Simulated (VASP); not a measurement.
# YSb (I4/mmm) in VASP: notebook, part 2 of 2

VASP 6.6.1. The steps go on from the part before.

**4. Single point, PBEsol (strain +0.025 along x and y, -0.025 along z)**

INCAR

```
ALGO = Normal
EDIFF = 1E-7
ENCUT = 520
GGA = PS
ISIF = 2
ISMEAR = 0
LASPH = T
LCHARG = F
LREAL = F
LWAVE = F
NBANDS = 15
NELM = 100
PREC = Accurate
SIGMA = 0.15
```

KPOINTS

```
k-points
0
Gamma
  14 14 14
```

POSCAR

```
YSb
1.0
    0.0000000000      3.1723750000      3.0176250000
    3.1723750000      0.0000000000      3.0176250000
    3.1723750000      3.1723750000      0.0000000000
Y Sb
1 1
Direct
    0.5000000000      0.5000000000      0.5000000000
    0.0000000000      0.0000000000      0.0000000000
```

Potentials or basis: VASP PAW PBE potentials, release 64 (Y_sv, Sb).

Started as:

```
$ cat potpaw_PBE.64/Y_sv/POTCAR potpaw_PBE.64/Sb/POTCAR > POTCAR
$ mpirun -np 1 vasp_std > vasp.out
```

OUTCAR:

```text
EDIFF = 1E-7
   ENCUT = 520
   GGA = PS
   ISIF = 2
   ISMEAR = 0
   LASPH = T
   LREAL = F
   NELM = 100
   PREC = Accurate

 ion  position               nearest neighbor table
   1  0.500  0.500  0.500-   2 3.02   2 3.02   2 3.17   2 3.17   2 3.17   2 3.17
   2  0.000  0.000  0.000-   1 3.02   1 3.02   1 3.17   1 3.17   1 3.17   1 3.17

  LATTYP: Found a body centered tetragonal cell.
 ALAT       =     4.4864157499
 C/A-ratio  =     1.3452275349

  Lattice vectors:

 A1 = (   0.0000000000,  -3.1723750000,  -3.0176250000)
 A2 = (   0.0000000000,   3.1723750000,  -3.0176250000)
 A3 = (   3.1723750000,   0.0000000000,   3.0176250000)

Analysis of symmetry for initial positions (statically):
=====================================================================
 Subroutine PRICEL returns:
 Original cell was already a primitive cell.

 Routine SETGRP: Setting up the symmetry group for a
 body centered tetragonal supercell.

 Subroutine GETGRP returns: Found 16 space group operations
 (whereof 16 operations were pure point group operations)
 out of a pool of 16 trial point group operations.

The static configuration has the point symmetry D_4h.
[... 167 lines left out ...]
 Fermi energy:         4.8260798343

 k-point     1 :       0.0000    0.0000    0.0000
  band No.  band energies     occupation
      1     -38.0683      2.00000
      2     -18.0497      2.00000
      3     -18.0497      2.00000
      4     -18.0313      2.00000
      5      -4.9662      2.00000
      6       5.4878      0.00000
      7       5.4878      0.00000
      8       5.5727      0.00000
      9       5.7811      0.00000
     10       5.7811      0.00000
     11       6.0933      0.00000
     12       6.3576      0.00000
     13       6.4810      0.00000
     14       8.5853      0.00000
[... 401 lines left out ...]
      2     -18.0862      2.00000
      3     -18.0619      2.00000
      4     -18.0466      2.00000
      5      -4.2560      2.00000
      6       2.2967      2.00000
      7       3.6514      2.00000
      8       3.8918      2.00000
      9       5.7728      0.00000
     10       6.9125      0.00000
     11       7.3162      0.00000
     12       8.2986      0.00000
     13       8.7501      0.00000
     14      11.4139      0.00000
     15      12.7060      0.00000

 [... further k-points ...]
[... 5 lines left out ...]
  --------------------------------------------------------------------------------------
  -------------------------------------------------------------------------------------
  Total       -1.9168541     -1.9168541      0.4048509      0.0000000      0.0000000     -0.0000000
  in kB      -50.5632910    -50.5632910     10.6792651      0.0000000      0.0000000     -0.0000000
  external PRESSURE =     -30.1491056 kB  Pullay stress =       0.0000000 kB

 VOLUME and BASIS-vectors are now :
 -----------------------------------------------------------------------------
  energy-cutoff  :      520.00
  volume of cell :       60.74
      direct lattice vectors                 reciprocal lattice vectors
     0.000000000  3.172375000  3.017625000    -0.157610623  0.157610623  0.165693219
     3.172375000  0.000000000  3.017625000     0.157610623 -0.157610623  0.165693219
     3.172375000  3.172375000  0.000000000     0.157610623  0.157610623 -0.165693219

 POSITION                                       TOTAL-FORCE (eV/Angst)
 -----------------------------------------------------------------------------------
      3.17238      3.17238      3.01762         0.000000      0.000000      0.000000
      0.00000      0.00000      0.00000        -0.000000     -0.000000      0.000000
 -----------------------------------------------------------------------------------
    total drift:                                0.000000      0.000000      0.000000

  FREE ENERGIE OF THE ION-ELECTRON SYSTEM (eV)
  ---------------------------------------------------
  free  energy   TOTEN  =       -13.7047016482 eV

  energy  without entropy=      -13.7011490023  energy(sigma->0) =      -13.70292533
```

It took 1.9 min on 1 thread of Intel Xeon 6975P-C (Granite Rapids), shared host; peak memory 0.4 GiB.

Results:

| Quantity | Value |
| --- | --- |
| Free energy | -13.7047 eV |
| Pressure | -3.0 GPa |
| Band gap on the k mesh | zero (band 8 reaches 5.57 eV, above the bottom of band 9 at 4.37 eV) |

Stress tensor (GPa, compression positive):
```
-5.06  0.00  0.00
 0.00 -5.06  0.00
 0.00  0.00  1.07
```

Caveat: the cell differs from its parent crystal (strain +0.025 along x and y, -0.025 along z); the PAW data sets were made with another functional, which shifts forces and pressure a little; spin-orbit coupling is left out, which moves the levels of the heavy elements.

**5. Single point, PBEsol (strain +0.050 along x and y, -0.050 along z)**

INCAR

```
PREC = Accurate
ENCUT = 520
EDIFF = 1E-7
ISMEAR = 0
SIGMA = 0.15
LREAL = False
LASPH = True
NELM = 60
ALGO = Normal
ISIF = 2
LWAVE = False
LCHARG = True
GGA = PS
LELF = True
LVHAR = True
NBANDS = 15
```

KPOINTS

```
regular mesh
0
Gamma
  14 14 14
```

POSCAR

```
YSb
1.0
    0.0000000000      3.2497500000      2.9402500000
    3.2497500000      0.0000000000      2.9402500000
    3.2497500000      3.2497500000      0.0000000000
Y Sb
1 1
Direct
    0.5000000000      0.5000000000      0.5000000000
    0.0000000000      0.0000000000      0.0000000000
```

Potentials or basis: VASP PAW PBE potentials, release 64 (Y_sv, Sb).

Started as:

```
$ cat potpaw_PBE.64/Y_sv/POTCAR potpaw_PBE.64/Sb/POTCAR > POTCAR
$ mpirun -np 1 vasp_std > vasp.out
```

OUTCAR:

```text
PREC = Accurate
   ENCUT = 520
   EDIFF = 1E-7
   ISMEAR = 0
   LREAL = False
   LASPH = True
   NELM = 60
   ISIF = 2
   GGA = PS

 ion  position               nearest neighbor table
   1  0.500  0.500  0.500-   2 2.94   2 2.94   2 3.25   2 3.25   2 3.25   2 3.25
   2  0.000  0.000  0.000-   1 2.94   1 2.94   1 3.25   1 3.25   1 3.25   1 3.25

  LATTYP: Found a body centered tetragonal cell.
 ALAT       =     4.5958405243
 C/A-ratio  =     1.2795265564

  Lattice vectors:

 A1 = (   0.0000000000,  -3.2497500000,  -2.9402500000)
 A2 = (   0.0000000000,   3.2497500000,  -2.9402500000)
 A3 = (   3.2497500000,   0.0000000000,   2.9402500000)

Analysis of symmetry for initial positions (statically):
=====================================================================
 Subroutine PRICEL returns:
 Original cell was already a primitive cell.

 Routine SETGRP: Setting up the symmetry group for a
 body centered tetragonal supercell.

 Subroutine GETGRP returns: Found 16 space group operations
 (whereof 16 operations were pure point group operations)
 out of a pool of 16 trial point group operations.

The static configuration has the point symmetry D_4h.

Analysis of symmetry for dynamics (positions and initial velocities):
=====================================================================
 Subroutine PRICEL returns:
 Original cell was already a primitive cell.

 Routine SETGRP: Setting up the symmetry group for a
 body centered tetragonal supercell.

 Subroutine GETGRP returns: Found 16 space group operations
 (whereof 16 operations were pure point group operations)
 out of a pool of 16 trial point group operations.

The dynamic configuration has the point symmetry D_4h.

 Subroutine INISYM returns: Found 16 space group operations
 (whereof 16 operations are pure point group operations),
 and found     1 'primitive' translations

----------------------------------------------------------------------------------------

                                     Primitive cell

  volume of cell :      62.1032

  direct lattice vectors                    reciprocal lattice vectors
     0.000000000  3.249750000  2.940250000    -0.153857989  0.153857989  0.170053567
     3.249750000  0.000000000  2.940250000     0.153857989 -0.153857989  0.170053567
     3.249750000  3.249750000  0.000000000     0.153857989  0.153857989 -0.170053567

  length of vectors
     4.382458799  4.382458799  4.595840524     0.276157160  0.276157160  0.276157160

  position of ions in fractional coordinates (direct lattice)
     0.500000000  0.500000000  0.500000000
     0.000000000  0.000000000  0.000000000

  ion indices of the primitive-cell ions
   primitive index   ion index
                 1           1
                 2           2

----------------------------------------------------------------------------------------

 KPOINTS: regular mesh

Automatic generation of k-mesh.
 Grid dimensions read from file:
 generate k-points for:   14   14   14

 Generating k-lattice:

  Cartesian coordinates                     Fractional coordinates (reciprocal lattice)
    -0.010989856  0.010989856  0.012146683     0.071428571  0.000000000  0.000000000
     0.010989856 -0.010989856  0.012146683     0.000000000  0.071428571  0.000000000
     0.010989856  0.010989856 -0.012146683     0.000000000  0.000000000  0.071428571

  Length of vectors
     0.019725511  0.019725511  0.019725511

  Shift w.r.t. Gamma in fractional coordinates (k-lattice)
     0.000000000  0.000000000  0.000000000

 Subroutine IBZKPT returns following result:
 ===========================================

 Found    244 irreducible k-points:

 Following reciprocal coordinates:
            Coordinates               Weight
  0.000000  0.000000  0.000000      1.000000
  0.071429  0.000000  0.000000      8.000000
  0.142857  0.000000  0.000000      8.000000
  0.214286  0.000000  0.000000      8.000000
  0.285714  0.000000  0.000000      8.000000
  0.357143 -0.000000  0.000000      8.000000
[... 16 lines left out ...]
  0.214286  0.142857  0.000000      8.000000
  0.285714  0.142857  0.000000      8.000000
 [... further k-points ...]
   k-points           NKPTS =    244   k-points in BZ     NKDIM =    244   number of bands    NBANDS=     15
   number of dos      NEDOS =    301   number of ions     NIONS =      2
   total plane-waves  NPLWV =  46656
   dimension x,y,z NGX =    36 NGY =   36 NGZ =   36
   dimension x,y,z NGXF=    72 NGYF=   72 NGZF=   72
   ions per type =               1   1
   NGX,Y,Z   is equivalent  to a cutoff of  13.66, 13.66, 13.02 a.u.
   NGXF,Y,Z  is equivalent  to a cutoff of  27.31, 27.31, 26.04 a.u.
 SYSTEM =  unknown system
   PREC   = accura    normal or accurate (medium, high low for compatibility)
   ISTART =      0    job   : 0-new  1-cont  2-samecut
   ICHARG =      2    charge: 1-file 2-atom 10-const
   ISPIN  =      1    spin polarized calculation?
   LNONCOLLINEAR =      F non collinear calculations
   LSORBIT =      F    spin-orbit coupling
   LASPH  =      T    aspherical Exc in radial PAW
   ENCUT  =  520.0 eV  38.22 Ry    6.18 a.u.   8.15  8.15  8.55*2*pi/ulx,y,z
   NELM   =     60;   NELMIN=  2; NELMDL= -5     # of ELM steps
   EDIFF  = 0.1E-06   stopping-criterion for ELM
   LREAL  =      F    real-space projection
   EDIFFG = 0.1E-05   stopping-criterion for IOM
   NSW    =      0    number of steps for IOM
   IBRION =     -1    ionic relax: 0-MD 1-quasi-New 2-CG
   NFREE  =      0    steps in history (QN), initial steepest desc. (CG)
   ISIF   =      2    stress and relaxation
   ISYM   =      2    0-nonsym 1-usesym 2-fastsym
   POTIM  = 0.5000    time-step for ionic-motion
   TEBEG  =    0.0;   TEEND  =   0.0 temperature during run
   PSTRESS=    0.0 pullay stress
   NELECT =      16.0000    total number of electrons
   NUPDOWN=      -1.0000    fix difference up-down
   EMIN   =  10.00;   EMAX   =-10.00  energy-range for DOS
   EFERMI =   0.00;   METHOD = LEGACY
   ISMEAR =     0;   SIGMA  =   0.15  broadening in eV -4-tet -1-fermi 0-gaus
   EFERMI_NEDOS =   21; number of points for ismear=-14 and -15
   IALGO  =     38    algorithm
   IMIX   =      4    mixing-type and parameters
     AMIX     =   0.40;   BMIX     =  1.00
     AMIX_MAG =   1.60;   BMIX_MAG =  1.00
  volume/ion in A,a.u.               =      31.05       209.55
  Fermi-wavevector in a.u.,A,eV,Ry     =   1.041702  1.968531 14.764264  1.085143
  Thomas-Fermi vector in A             =   2.176334
   LORBIT       =      0    0 simple, 1 ext, 2 COOP (PROOUT), +10 PAW based schemes
   GGA     = PS    functional components
   LHFCALC =     F    Hartree Fock is set to
   AEXX    =    0.0000 exact exchange contribution
   IVDW    =     0    specifies the selected vdW correction
   LEPSILON=     F    determine dielectric tensor
   LRPA    =     F    only Hartree local field effects (RPA)
 non-spin polarized calculation
 Gauss-broadening in eV      SIGMA  =   0.15
  energy-cutoff  :      520.00
  volume of cell :       62.10
 maximum number of plane-waves:      1695
 NGX is ok and might be reduce to    36
   NGX = 17   NGY = 17   NGZ = 17

 number of electron      16.0000000 magnetization

 Free energy of the ion-electron system (eV)
  ---------------------------------------------------
  ext. energy  EPLUGINS =         0.00000000
  ---------------------------------------------------
  free energy    TOTEN  =       -13.55973228 eV

  energy without entropy =      -13.55617779  energy(sigma->0) =      -13.55795503

 E-fermi :   4.6801     XC(G=0):  -9.5821

 val. band max:        4.6514949519   @ k =   0.1429   0.0000   0.0714
 cond. band min:       4.6816734150   @ k =   0.2857   0.0000   0.2857
 fundamental gap:      0.0301784631
 Fermi energy:         4.6801210724

 k-point     1 :       0.0000    0.0000    0.0000
  band No.  band energies     occupation
      1     -38.2894      2.00000
      2     -18.2761      2.00000
      3     -18.2761      2.00000
      4     -18.2454      2.00000
      5      -5.0743      2.00000
      6       5.2660      0.00000
      7       5.2660      0.00000
      8       5.4280      0.00000
      9       5.5326      0.00000
     10       5.5326      0.00000
     11       6.0603      0.00000
     12       6.1199      0.00000
     13       6.1381      0.00000
     14       8.5975      0.00000
[... 401 lines left out ...]
      2     -18.3065      2.00000
      3     -18.2893      2.00000
      4     -18.2630      2.00000
      5      -4.3144      2.00000
      6       2.0750      2.00000
      7       3.4161      2.00000
      8       3.5960      2.00000
      9       5.6333      0.00000
     10       6.6695      0.00000
     11       7.0348      0.00000
     12       8.1802      0.00000
     13       8.4309      0.00000
     14      11.2649      0.00000
     15      12.5029      0.00000

 [... further k-points ...]
[... 5 lines left out ...]
  --------------------------------------------------------------------------------------
  -------------------------------------------------------------------------------------
  Total       -2.7745122     -2.7745122      2.0752247      0.0000000     -0.0000000      0.0000000
  in kB      -71.5785763    -71.5785763     53.5379270      0.0000000     -0.0000000      0.0000000
  external PRESSURE =     -29.8730752 kB  Pullay stress =       0.0000000 kB

 VOLUME and BASIS-vectors are now :
 -----------------------------------------------------------------------------
  energy-cutoff  :      520.00
  volume of cell :       62.10
      direct lattice vectors                 reciprocal lattice vectors
     0.000000000  3.249750000  2.940250000    -0.153857989  0.153857989  0.170053567
     3.249750000  0.000000000  2.940250000     0.153857989 -0.153857989  0.170053567
     3.249750000  3.249750000  0.000000000     0.153857989  0.153857989 -0.170053567

 POSITION                                       TOTAL-FORCE (eV/Angst)
 -----------------------------------------------------------------------------------
      3.24975      3.24975      2.94025        -0.000000      0.000000      0.000000
      0.00000      0.00000      0.00000         0.000000     -0.000000      0.000000
 -----------------------------------------------------------------------------------
    total drift:                                0.000000      0.000000      0.000000

  FREE ENERGIE OF THE ION-ELECTRON SYSTEM (eV)
  ---------------------------------------------------
  free  energy   TOTEN  =       -13.5597322786 eV

  energy  without entropy=      -13.5561777863  energy(sigma->0) =      -13.55795503
```

OSZICAR:

```text
N       E                     dE             d eps       ncg     rms          rms(c)
DAV:   1     0.531128572964E+02    0.53113E+02   -0.69370E+03  7336   0.921E+02
DAV:   2    -0.103142414467E+02   -0.63427E+02   -0.59675E+02  9922   0.205E+02
DAV:   3    -0.143766982293E+02   -0.40625E+01   -0.40175E+01 12608   0.361E+01
DAV:   4    -0.144715804911E+02   -0.94882E-01   -0.94834E-01  8940   0.515E+00
DAV:   5    -0.144733620082E+02   -0.17815E-02   -0.17814E-02 10485   0.646E-01    0.244E+01
DAV:   6    -0.136505852387E+02    0.82278E+00   -0.93648E-01  8164   0.559E+00    0.178E+01
DAV:   7    -0.135875951775E+02    0.62990E-01   -0.60156E-01 10114   0.452E+00    0.425E+00
DAV:   8    -0.135629436327E+02    0.24652E-01   -0.16229E-01  7950   0.247E+00    0.530E-01
DAV:   9    -0.135597107291E+02    0.32329E-02   -0.13327E-02  8062   0.793E-01    0.259E-01
DAV:  10    -0.135597198448E+02   -0.91157E-05   -0.67728E-04  9595   0.201E-01    0.249E-01
DAV:  11    -0.135597391343E+02   -0.19289E-04   -0.12670E-04  9113   0.993E-02    0.128E-01
DAV:  12    -0.135597335499E+02    0.55844E-05   -0.63991E-06  9021   0.223E-02    0.179E-02
DAV:  13    -0.135597323546E+02    0.11953E-05   -0.23604E-06 10823   0.796E-03    0.767E-03
DAV:  14    -0.135597322786E+02    0.76014E-07   -0.92716E-08  6768   0.196E-03
   1 F= -.13559732E+02 E0= -.13557955E+02  d E =-.355449E-02
```

Run time: 1.9 min. Hardware: 1 thread of Intel Xeon 6975P-C (Granite Rapids), shared host; peak memory 0.42 GiB.

What came out:

```
Free energy            : -13.5597 eV
Pressure               : -3.0 GPa
Band gap on the k mesh : zero (band 8 reaches 5.43 eV, above the bottom of band 9 at 4.24 eV)
```

Caveat: the cell differs from its parent crystal (strain +0.050 along x and y, -0.050 along z); the PAW data sets were made with another functional, which shifts forces and pressure a little; spin-orbit coupling is left out, which moves the levels of the heavy elements.

**6. Overview**

| cell | gap on the mesh (eV) | pressure (GPa) |
| --- | --- | --- |
| a = 4.435, b = 4.435, c = 4.268 Å, angles 61.2, 61.2, 57.5°, 2 atoms | none | -1.2 |
| a = 4.325, b = 4.325, c = 4.486 Å, angles 58.8, 58.8, 62.5°, 2 atoms | none | -1.0 |
| a = 4.378, b = 4.378, c = 4.486 Å, angles 59.2, 59.2, 61.6°, 2 atoms | none | -3.0 |
| a = 4.382, b = 4.382, c = 4.596 Å, angles 58.4, 58.4, 63.2°, 2 atoms | none | -3.0 |

Alike in all rows: task single point; level PBEsol; potentials or basis VASP PAW PBE potentials, release 64 (Y_sv, Sb); no spin polarisation; k mesh 14 × 14 × 14; cutoff (eV) 520; smearing gaussian 0.15 eV.

Caveats: the PAW data sets were made with another functional, which shifts forces and pressure a little; spin-orbit coupling is left out, which moves the levels of the heavy elements.

Total energies depend on the potentials used, so only differences within one code and one set of settings carry meaning.
